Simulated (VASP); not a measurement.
# G0W0 gap of CdS (Greenockite) against strain, part 3 of 5

Wanted: the deformation potential of the gap of CdS (Greenockite), from G0W0. The cell is of the wurtzite type, one of the forms listed for this formula. The start is a cell from a database of measured crystal structures.

VASP 6.6.1, plane waves and PAW; the level of theory is named at each step.

So far, gap on the k-mesh (eV): step 4 (empty bands) 1.17.

The database entry behind the starting cell differs from later determinations by our own check (about 0.35 % long), so it need not match the best structure at ambient conditions.

## (5) G0W0

This step: G0W0 on PBE; plane waves and PAW (Cd_GW, S_GW) (VASP 6.6.1).

One pass of GW corrects the levels to first order, with G and W from the starting orbitals.

File INCAR:

```
SYSTEM = CdS
PREC = Accurate
ENCUT = 300
ISMEAR = 0
SIGMA = 0.01
LREAL = .FALSE.
GGA = PE
NBANDS = 424
ALGO = EVGW0
NELMGW = 1
ENCUTGW = 150
NOMEGA = 48
PRECFOCK = Fast
NBANDSGW = 32
LWAVE = .FALSE.
LCHARG = .FALSE.
```

File POSCAR:

```
CdS
1.0
    4.1500000000      0.0000000000      0.0000000000
   -2.0750000000      3.5940054257      0.0000000000
    0.0000000000      0.0000000000      6.7370000000
Cd S
2 2
Direct
    0.6666666667      0.3333333333      0.4990026893
    0.3333333333      0.6666666667      0.9990026893
    0.6666666667      0.3333333333      0.8759973107
    0.3333333333      0.6666666667      0.3759973107
```

File KPOINTS:

```
Automatic mesh
0
Gamma
3 3 4
0 0 0
```

PAW data sets: Cd_GW and S_GW (PBE family, release 64).

Run with:

```
mpirun -np 8 vasp_std
```

The program printed:

```text
[banner, memory and clock lines left out]
running    8 mpi-ranks, on    1 nodes
 distrk:  each k-point on    8 cores,    1 groups
 distr:  one band on    1 cores,    8 groups

 POSCAR found type information on POSCAR CdS
 POSCAR found :  2 types and       4 ions
 [... a notice as in an earlier step ...]

|                                                                             |
|           W    W    AA    RRRRR   N    N  II  N    N   GGGG   !!!           |
|           W    W   A  A   R    R  NN   N  II  NN   N  G    G  !!!           |
|           W    W  A    A  R    R  N N  N  II  N N  N  G       !!!           |
|           W WW W  AAAAAA  RRRRR   N  N N  II  N  N N  G  GGG   !            |
|           WW  WW  A    A  R   R   N   NN  II  N   NN  G    G                |
|           W    W  A    A  R    R  N    N  II  N    N   GGGG   !!!           |
|                                                                             |
|     The default for ENCUTGWSOFT is different in this version of VASP.       |
|     please manually set ENCUTGWSOFT =150 in the INCAR file.                 |
|                                                                             |

 LDA part: xc-table for (Slater+PW92), standard interpolation
 found WAVECAR, reading the header
 POSCAR, INCAR and KPOINTS ok, starting setup
 FFT: planning ... GRIDC
 FFT: planning ... GRID_SOFT
 FFT: planning ... GRID
 reading WAVECAR
 the WAVECAR file was read successfully
 initial charge from wavefunction
 available memory per node:     88.98 GB, setting MAXMEM to     91118

 The Fermi energy was updated, please check that it is located mid-gap
 values below the HOMO (VB) or above the LUMO (CB) will cause erroneous energies
 E-fermi :   3.1533

 calculate exact exchange contribution
 the WAVEDER file was read successfully
energies w=
    0.000    0.000    0.498    0.000    0.995    0.000    1.487    0.000
    1.974    0.000    2.454    0.000    2.926    0.000    3.389    0.000
    3.844    0.000    4.290    0.000    4.728    0.000    5.159    0.000
    5.584    0.000    6.004    0.000    6.420    0.000    6.834    0.000
    7.248    0.000    7.662    0.000    8.079    0.000    8.502    0.000
    8.931    0.000    9.370    0.000    9.820    0.000   10.286    0.000
   10.770    0.000   11.276    0.000   11.808    0.000   12.372    0.000
   12.974    0.000   13.621    0.000   14.322    0.000   15.088    0.000
   15.932    0.000   16.873    0.000   17.931    0.000   19.136    0.000
   20.525    0.000   22.151    0.000   24.084    0.000   26.427    0.000
   29.330    0.000   33.025    0.000   37.892    0.000   44.584    0.000
   54.352    0.000   69.908    0.000   98.453    0.000  167.507    0.000
 responsefunction array rank=     432
 LDA part: xc-table for (Slater+PW92), standard interpolation

 min. memory requirement per mpi rank    293.2 MB, per node   2345.9 MB

 allocating   6 responsefunctions rank=   432
 shmem allocating  48 responsefunctions rank=   432
 response function shared by NCSHMEM nodes    1
 Doing            6  frequencies on each core in blocks of           48
NQ=   1    0.0000    0.0000    0.0000,
|.........|.........|.........|.........|.........|.........|.........|.........
 performed        770000 updates of chi_q(r,r)
 total number of BLAS operations        942.24 Gflops
NQ=   2    0.3333    0.0000    0.0000,
|.........|.........|.........|.........|.........|.........|.........|.........
 performed       2110000 updates of chi_q(r,r)
 total number of BLAS operations       2860.72 Gflops
NQ=   3    0.3333    0.3333    0.0000,
|.........|.........|.........|.........|.........|.........|.........|.........
 performed       3070000 updates of chi_q(r,r)
 total number of BLAS operations       4215.97 Gflops
NQ=   4    0.0000    0.0000    0.2500,
|.........|.........|.........|.........|.........|.........|.........|.........
 performed       3921000 updates of chi_q(r,r)
 total number of BLAS operations       5322.70 Gflops
NQ=   5    0.3333    0.0000    0.2500,
|.........|.........|.........|.........|.........|.........|.........|.........
 performed       5424000 updates of chi_q(r,r)
 total number of BLAS operations       7423.68 Gflops
NQ=   6    0.3333    0.3333    0.2500,
|.........|.........|.........|.........|.........|.........|.........|.........
 performed       6492000 updates of chi_q(r,r)
 total number of BLAS operations       8975.51 Gflops
NQ=   7    0.0000    0.0000    0.5000,
|.........|.........|.........|.........|.........|.........|.........|.........
 performed       7262000 updates of chi_q(r,r)
 total number of BLAS operations      10073.08 Gflops
NQ=   8    0.3333    0.0000    0.5000,
|.........|.........|.........|.........|.........|.........|.........|.........
 performed       8602000 updates of chi_q(r,r)
 total number of BLAS operations      12000.65 Gflops
NQ=   9    0.3333    0.3333    0.5000,
|.........|.........|.........|.........|.........|.........|.........|.........
 performed       9562000 updates of chi_q(r,r)
 total number of BLAS operations      13355.90 Gflops
 resolving degeneracies of screened two electron integrals

 calculate QP shifts <psi_nk| G(iteration)W_0 |psi_nk>: iteration 1
 entering main loop
```

The job ended after 3.8 min (8 MPI ranks of AMD EPYC 7R43, shared host; peak memory 2.7 GiB).

Parts of OUTCAR (step 5):

```text
   k-points           NKPTS =      9   k-points in BZ     NKDIM =     36   number of bands    NBANDS=    424

   NELECT =      36.0000    total number of electrons

 E-fermi :   3.1533

 QP shifts <psi_nk| G(iteration)W_0 |psi_nk>: iteration 1
 for sc-GW calculations column KS-energies equals QP-energies in previous step
 and V_xc(KS)=  KS-energies - (<T + V_ion + V_H > + <T+V_H+V_ion>^1  + <V_x>^1)
 k-point   1 :       0.0000    0.0000    0.0000
  band No.  KS-energies  QP-energies   sigma(KS)   V_xc(KS)     V^pw_x(r,r')   Z            occupation Imag(sigma)
    ...
     15       1.8202       0.9697     -14.3385     -13.1824     -16.4936       0.7357       2.0000       0.0664
     16       2.5225       1.8008     -14.6477     -13.6853     -16.2033       0.7498       2.0000       0.0514
     17       2.5685       1.7646     -14.8669     -13.7892     -16.8385       0.7459       2.0000       0.0666
     18       2.5685       1.7646     -14.8669     -13.7892     -16.8385       0.7459       2.0000       0.0666
     19       3.7381       3.7781      -9.8143      -9.8652      -6.0998       0.7867       0.0000      -0.0650
     20       5.3048       5.5080      -9.7307      -9.9917      -5.5067       0.7786       0.0000      -0.0700
     21       9.0059       9.3131      -9.2449      -9.6435      -4.8017       0.7704       0.0000      -0.0883
     22       9.0059       9.3131      -9.2449      -9.6435      -4.8017       0.7704       0.0000      -0.0883
    ...

 k-point   2 :       0.3333    0.0000    0.0000
  band No.  KS-energies  QP-energies   sigma(KS)   V_xc(KS)     V^pw_x(r,r')   Z            occupation Imag(sigma)
    ...
     15       0.0515      -0.8696     -13.3226     -12.0530     -15.6634       0.7255       2.0000       0.0853
     16       0.9622       0.0777     -13.6560     -12.4402     -15.9672       0.7275       2.0000       0.0676
     17       1.7573       0.9434     -14.0187     -12.9252     -15.9254       0.7443       2.0000       0.0572
     18       2.0058       1.1685     -14.4516     -13.3243     -16.4974       0.7428       2.0000       0.0624
     19       5.9643       6.1711     -10.4212     -10.6909      -6.3115       0.7667       0.0000      -0.0715
     20       6.5333       6.7454      -9.6115      -9.8853      -5.3756       0.7748       0.0000      -0.0713
     21       7.9201       8.0743      -9.3222      -9.5224      -5.0982       0.7700       0.0000      -0.0923
     22       8.7495       8.9723      -9.5765      -9.8696      -5.0703       0.7602       0.0000      -0.1041
    ...

[... 8 parts as in an earlier step ...]

[... 7 further parts left out ...]
```

This step gave:

* quasiparticle gap on the mesh: 1.977 eV
* smallest direct quasiparticle gap on the mesh: 1.977 eV
* gap of the starting orbitals on the mesh: 1.170 eV

GW takes the gap from 1.170 to 1.977 eV. The band edges change places after GW: the least gap now runs from band 16 at Γ to band 19 at Γ, while the states that bound the starting gap (band 17 at Γ, band 19 at Γ) lie 2.013 eV apart. Spin-orbit coupling is left out. The value holds for 424 bands, ENCUTGW = 150 eV and this mesh, and isn't shown to be converged in them.

## (6) Ground state of a strained cell, scale 0.98

This step: PBE; plane waves and PAW (Cd_GW, S_GW) (VASP 6.6.1).

The two in-plane lattice vectors are scaled by 0.98, at the same cutoff, mesh and band count, and the chain is run again.

File INCAR:

```
SYSTEM = CdS
PREC = Accurate
ENCUT = 300
EDIFF = 1E-08
NELM = 100
ISMEAR = 0
SIGMA = 0.01
LREAL = .FALSE.
ALGO = Normal
GGA = PE
NBANDS = 24
LORBIT = 11
LWAVE = .TRUE.
LCHARG = .FALSE.
KPAR = 4
```

POSCAR, as its differences from that of step 5:

```diff
@@ -2,4 +2,4 @@
 1.0
-    4.1500000000      0.0000000000      0.0000000000
-   -2.0750000000      3.5940054257      0.0000000000
+    4.0670000000      0.0000000000      0.0000000000
+   -2.0335000000      3.5221253172      0.0000000000
     0.0000000000      0.0000000000      6.7370000000
```

KPOINTS is that of step 5.

Run with:

```
mpirun -np 8 vasp_std
```

The program printed:

```text
[... set-up lines as in an earlier step ...]
 entering main loop
       N       E                     dE             d eps       ncg     rms          rms(c)
DAV:   1     0.180586567477E+03    0.18059E+03   -0.13386E+04   464   0.931E+02
DAV:   2    -0.261333315775E+01   -0.18320E+03   -0.17629E+03   632   0.318E+02
DAV:   3    -0.125356959930E+02   -0.99224E+01   -0.98602E+01   648   0.712E+01
DAV:   4    -0.132289531133E+02   -0.69326E+00   -0.69290E+00   760   0.189E+01
DAV:   5    -0.132427708994E+02   -0.13818E-01   -0.13816E-01   664   0.238E+00    0.111E+01
DAV:   6    -0.121131599753E+02    0.11296E+01   -0.20237E+00   568   0.153E+01    0.878E+00
DAV:   7    -0.120920367160E+02    0.21123E-01   -0.12862E+00   552   0.647E+00    0.263E+00
DAV:   8    -0.120799528667E+02    0.12084E-01   -0.14527E-01   592   0.347E+00    0.622E-01
DAV:   9    -0.120792313163E+02    0.72155E-03   -0.21862E-02   552   0.184E+00    0.710E-02
DAV:  10    -0.120793263744E+02   -0.95058E-04   -0.19510E-03   680   0.505E-01    0.408E-02
DAV:  11    -0.120794465017E+02   -0.12013E-03   -0.33749E-04   584   0.136E-01    0.116E-02
DAV:  12    -0.120794503908E+02   -0.38891E-05   -0.41021E-05   720   0.577E-02    0.768E-03
DAV:  13    -0.120794504133E+02   -0.22526E-07   -0.17119E-05   528   0.428E-02    0.291E-03
DAV:  14    -0.120794504868E+02   -0.73545E-07   -0.13960E-06   608   0.107E-02    0.913E-04
DAV:  15    -0.120794505409E+02   -0.54068E-07   -0.30712E-07   720   0.359E-03    0.408E-04
DAV:  16    -0.120794505292E+02    0.11692E-07   -0.99071E-09   424   0.903E-04    0.271E-04
DAV:  17    -0.120794505194E+02    0.98448E-08   -0.35512E-09   400   0.776E-04
   1 F= -.12079451E+02 E0= -.12079451E+02  d E =-.224372E-44
 writing wavefunctions
```

Run time: 4.4 s. Hardware: 8 MPI ranks; peak memory 1 GiB.

Parts of OUTCAR (step 6):

```text
   ENCUT  =  300.0 eV  22.05 Ry    4.70 a.u.   5.74  5.74  9.51*2*pi/ulx,y,z

   NELECT =      36.0000    total number of electrons

 E-fermi :   3.0951

 k-point     1 :       0.0000    0.0000    0.0000
  band No.  band energies     occupation
    ...
     14       2.2405      2.00000
     15       2.2405      2.00000
     16       2.8849      2.00000
     17       2.9978      2.00000
     18       2.9978      2.00000
     19       4.2290      0.00000
     20       5.8643      0.00000
     21       9.4895      0.00000
     22       9.4895      0.00000
     23       9.5357      0.00000
    ...

  Total        3.6603162      3.6603162      1.7200056      0.0000000     -0.0000000      0.0000000
  in kB       60.7692206     60.7692206     28.5558390      0.0000000     -0.0000000      0.0000000
  external PRESSURE =      50.0314268 kB  Pullay stress =       0.0000000 kB

 POSITION                                       TOTAL-FORCE (eV/Angst)
 -----------------------------------------------------------------------------------
      2.03350      1.17404      3.36178        -0.000000      0.000000      0.227450
     -0.00000      2.34808      6.73028         0.000000     -0.000000      0.227450
      2.03350      1.17404      5.90159        -0.000000      0.000000     -0.227450
     -0.00000      2.34808      2.53309         0.000000      0.000000     -0.227450
 -----------------------------------------------------------------------------------
    total drift:                                0.000000      0.000001     -0.000528

  FREE ENERGIE OF THE ION-ELECTRON SYSTEM (eV)
  ---------------------------------------------------
  free  energy   TOTEN  =       -12.0794505194 eV

  energy  without entropy=      -12.0794505194  energy(sigma->0) =      -12.07945052

[... 4 parts as in an earlier step ...]

[... 12 further parts left out ...]
```

Numbers from this step:

```
free energy (TOTEN)            : -12.08 eV
Fermi energy                   : 3.095 eV
pressure                       : 5.003 GPa
gap on the k-mesh              : 1.231 eV
least direct gap on the k-mesh : 1.231 eV
```

The run ends at a pressure of 5.00 GPa, with forces up to 0.23 eV/Å.

## (7) Empty bands, scale 0.98

The empty bands are made again, for the run that follows.

File INCAR:

```
SYSTEM = CdS
PREC = Accurate
ENCUT = 300
ISMEAR = 0
SIGMA = 0.01
LREAL = .FALSE.
GGA = PE
NBANDS = 424
ALGO = Exact
NELM = 1
LWAVE = .TRUE.
LCHARG = .FALSE.
LOPTICS = .TRUE.
NEDOS = 1000
CSHIFT = 0.1
```

POSCAR is that of step 6.

KPOINTS is that of step 6.

Run with:

```
mpirun -np 8 vasp_std
```

The program printed:

```text
[... set-up lines as in an earlier step ...]
 entering main loop
       N       E                     dE             d eps       ncg     rms          rms(c)
DIA:   1    -0.120794505098E+02   -0.12079E+02    0.00000E+00     0   0.000E+00
   1 F= -.12079451E+02 E0= -.12079451E+02  d E =-.307484-114
 writing wavefunctions
 optical routines
 imaginary and real dielectric function
 recalculating local potential from charge density
 direction            1
 direction            2
 direction            3
```

Run time: 10 s. Hardware: 8 MPI ranks; peak memory 1.2 GiB; 74 s of CPU time.

From OUTCAR (step 7):

```text
  Total        3.6607501      3.6607501      1.7204559      0.0000000      0.0000000      0.0000000
  in kB       60.7764243     60.7764243     28.5633138      0.0000000      0.0000000      0.0000000
  external PRESSURE =      50.0387208 kB  Pullay stress =       0.0000000 kB

 POSITION                                       TOTAL-FORCE (eV/Angst)
 -----------------------------------------------------------------------------------
      2.03350      1.17404      3.36178         0.000000     -0.000000      0.227470
     -0.00000      2.34808      6.73028        -0.000000      0.000000      0.227470
      2.03350      1.17404      5.90159         0.000000      0.000000     -0.227470
     -0.00000      2.34808      2.53309        -0.000000     -0.000000     -0.227470
 -----------------------------------------------------------------------------------
    total drift:                                0.000000      0.000001     -0.000457

  FREE ENERGIE OF THE ION-ELECTRON SYSTEM (eV)
  ---------------------------------------------------
  free  energy   TOTEN  =       -12.0794505098 eV

  energy  without entropy=      -12.0794505098  energy(sigma->0) =      -12.07945051

[... 2 parts as in an earlier step ...]

[... 1 further part left out ...]
[key lines of the parts left out:]
E-fermi :   3.1577
```

## (8) G0W0, scale 0.98

This step: G0W0 on PBE; plane waves and PAW (Cd_GW, S_GW) (VASP 6.6.1).

G0W0 on the strained cell, with unchanged settings.

File INCAR:

```
SYSTEM = CdS
PREC = Accurate
ENCUT = 300
ISMEAR = 0
SIGMA = 0.01
LREAL = .FALSE.
GGA = PE
NBANDS = 424
ALGO = EVGW0
NELMGW = 1
ENCUTGW = 150
NOMEGA = 48
PRECFOCK = Fast
NBANDSGW = 32
LWAVE = .FALSE.
LCHARG = .FALSE.
```

POSCAR is that of step 7.

KPOINTS is that of step 7.

Run with:

```
mpirun -np 8 vasp_std
```

The program printed:

```text
[banner, memory and clock lines left out]
running    8 mpi-ranks, on    1 nodes
[...]
[... a notice as in an earlier step ...]

 [... a notice as in an earlier step ...]

 LDA part: xc-table for (Slater+PW92), standard interpolation
 found WAVECAR, reading the header
 POSCAR, INCAR and KPOINTS ok, starting setup
[...]
reading WAVECAR
 the WAVECAR file was read successfully
 initial charge from wavefunction
 available memory per node:     87.88 GB, setting MAXMEM to     89989

 The Fermi energy was updated, please check that it is located mid-gap
 values below the HOMO (VB) or above the LUMO (CB) will cause erroneous energies
 E-fermi :   3.6134

 calculate exact exchange contribution
 the WAVEDER file was read successfully
energies w=
    0.000    0.000    0.556    0.000    1.109    0.000    1.658    0.000
    2.201    0.000    2.736    0.000    3.262    0.000    3.779    0.000
    4.286    0.000    4.783    0.000    5.272    0.000    5.753    0.000
[...]
total number of BLAS operations       4952.84 Gflops
NQ=   5    0.3333   -0.0000    0.2500,
|.........|.........|.........|.........|.........|.........|.........|.........
 performed       5424000 updates of chi_q(r,r)
 total number of BLAS operations       6925.17 Gflops
NQ=   6    0.3333    0.3333    0.2500,
|.........|.........|.........|.........|.........|.........|.........|.........
 performed       6492000 updates of chi_q(r,r)
 total number of BLAS operations       8307.08 Gflops
NQ=   7    0.0000    0.0000    0.5000,
|.........|.........|.........|.........|.........|.........|.........|.........
 performed       7262000 updates of chi_q(r,r)
 total number of BLAS operations       9225.37 Gflops
NQ=   8    0.3333   -0.0000    0.5000,
|.........|.........|.........|.........|.........|.........|.........|.........
 performed       8602000 updates of chi_q(r,r)
 total number of BLAS operations      10992.75 Gflops
NQ=   9    0.3333    0.3333    0.5000,
|.........|.........|.........|.........|.........|.........|.........|.........
 performed       9562000 updates of chi_q(r,r)
 total number of BLAS operations      12197.54 Gflops
 resolving degeneracies of screened two electron integrals

 calculate QP shifts <psi_nk| G(iteration)W_0 |psi_nk>: iteration 1
 entering main loop
```

The job ended after 3.8 min (8 MPI ranks; peak memory 2.5 GiB; 30 min of CPU time).

OUTCAR, selected parts (step 8):

```text
 QP shifts <psi_nk| G(iteration)W_0 |psi_nk>: iteration 1
 for sc-GW calculations column KS-energies equals QP-energies in previous step
 and V_xc(KS)=  KS-energies - (<T + V_ion + V_H > + <T+V_H+V_ion>^1  + <V_x>^1)
 k-point   1 :       0.0000    0.0000    0.0000
  band No.  KS-energies  QP-energies   sigma(KS)   V_xc(KS)     V^pw_x(r,r')   Z            occupation Imag(sigma)
    ...
     15       2.2405       1.3643     -14.5129     -13.3317     -16.6637       0.7418       2.0000       0.0755
     16       2.8849       2.1424     -14.7547     -13.7727     -16.2866       0.7561       2.0000       0.0596
     17       2.9978       2.1663     -15.0371     -13.9329     -17.0037       0.7531       2.0000       0.0742
     18       2.9978       2.1663     -15.0371     -13.9329     -17.0037       0.7531       2.0000       0.0742
     19       4.2290       4.2770      -9.8798      -9.9407      -6.1169       0.7906       0.0000      -0.0546
     20       5.8642       6.0838      -9.8508     -10.1307      -5.5648       0.7844       0.0000      -0.0615
     21       9.4895       9.8158      -9.4189      -9.8397      -4.9384       0.7753       0.0000      -0.0785
     22       9.4895       9.8158      -9.4189      -9.8397      -4.9384       0.7753       0.0000      -0.0785
    ...

[... 2 parts as in an earlier step ...]

[... 1 further part left out ...]
[key lines of the parts left out:]
E-fermi :   3.6134
```

The gap is now 2.111 eV, +133 meV against the unstrained cell. Spin-orbit coupling is left out.

(Part 3 of 5 ends here.)

[Lines on the potential files, build, host, timing and source positions are cut from VASP's logs without a mark.]

[Logs are printed without paths, hosts, clocks, repeated set-up lines and the standing remarks that a program may print on its own settings, such as how far it seeks lower states.]

[Hosts, paths, dates, database ids (printed as entryN), source tags and the programs' standing remarks are cut or masked in the printed files.]

[Pressures printed for these runs are not shown converged in the cutoff: they can be off by several GPa and have the wrong sign.]

[In band tables of VASP the shares of atoms and orbitals are scaled to a sum of 1 inside the atoms' spheres.]
